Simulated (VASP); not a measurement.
# SiC in VASP 6.6.1, single-point calculation

INCAR

```
IBRION = -1
PREC = Accurate
LASPH = .TRUE.
EDIFF = 1E-7
LREAL = .FALSE.
NELM = 62
ISMEAR = -1
ISIF = 2
SIGMA = 0.02
GGA = PE
LCHARG = .FALSE.
LWAVE = .FALSE.
NSW = 0
NBANDS = 16
ENCUT = 520
```

KPOINTS

```
KPOINTS created by Atomic Simulation Environment
0
Gamma
12 12 6
0 0 0
```

POSCAR

```
Si C
 1.0000000000000000
    -1.5790420000000001    2.7349809999999999    0.0000000000000000
     3.1580840000000001    0.0000000000000000    0.0000000000000000
     0.0000000000000000    0.0000000000000000    5.0268930000000003
 Si  C
   2   2
Cartesian
  0.0000000000000001  1.8233206666666666  2.5048893230403024
  1.5790420000000001  0.9116603333333333  5.0183358230403021
  0.0000000000000001  1.8233206666666666  4.4070885519596965
  1.5790420000000001  0.9116603333333333  1.8936420519596968
```

The recommended PBE PAW datasets give the neutral cell 16 valence electrons.

Command

```
mpirun -np 1 vasp_std
```

Standard output (part)

```
|     EEEEEEE  RRRRRR   RRRRRR   OOOOOOO  RRRRRR      ###     ###     ###     |
|     E        R     R  R     R  O     O  R     R     ###     ###     ###     |
|     E        R     R  R     R  O     O  R     R     ###     ###     ###     |
|     EEEEE    RRRRRR   RRRRRR   O     O  RRRRRR       #       #       #      |
|     E        R    R   R    R   O     O  R    R      ###     ###     ###     |
|     EEEEEEE  R     R  R     R  OOOOOOO  R     R     ###     ###     ###     |
|     ERROR: the triple product of the basis vectors is negative exchange     |
|     two basis vectors                                                       |
|       ---->  I REFUSE TO CONTINUE WITH THIS SICK JOB ... BYE!!! <----       |
```

VASP stopped before the first electronic step.

Q: What is wrong with this input?

A: Left-handed cell vectors. VASP stopped before the first electronic step.

Run time: the VASP run behind this (4 atoms in its input) lasted 0.8 s of wall time on one MPI rank of Intel Xeon Platinum 8488C. The host was shared, so the time is rough.
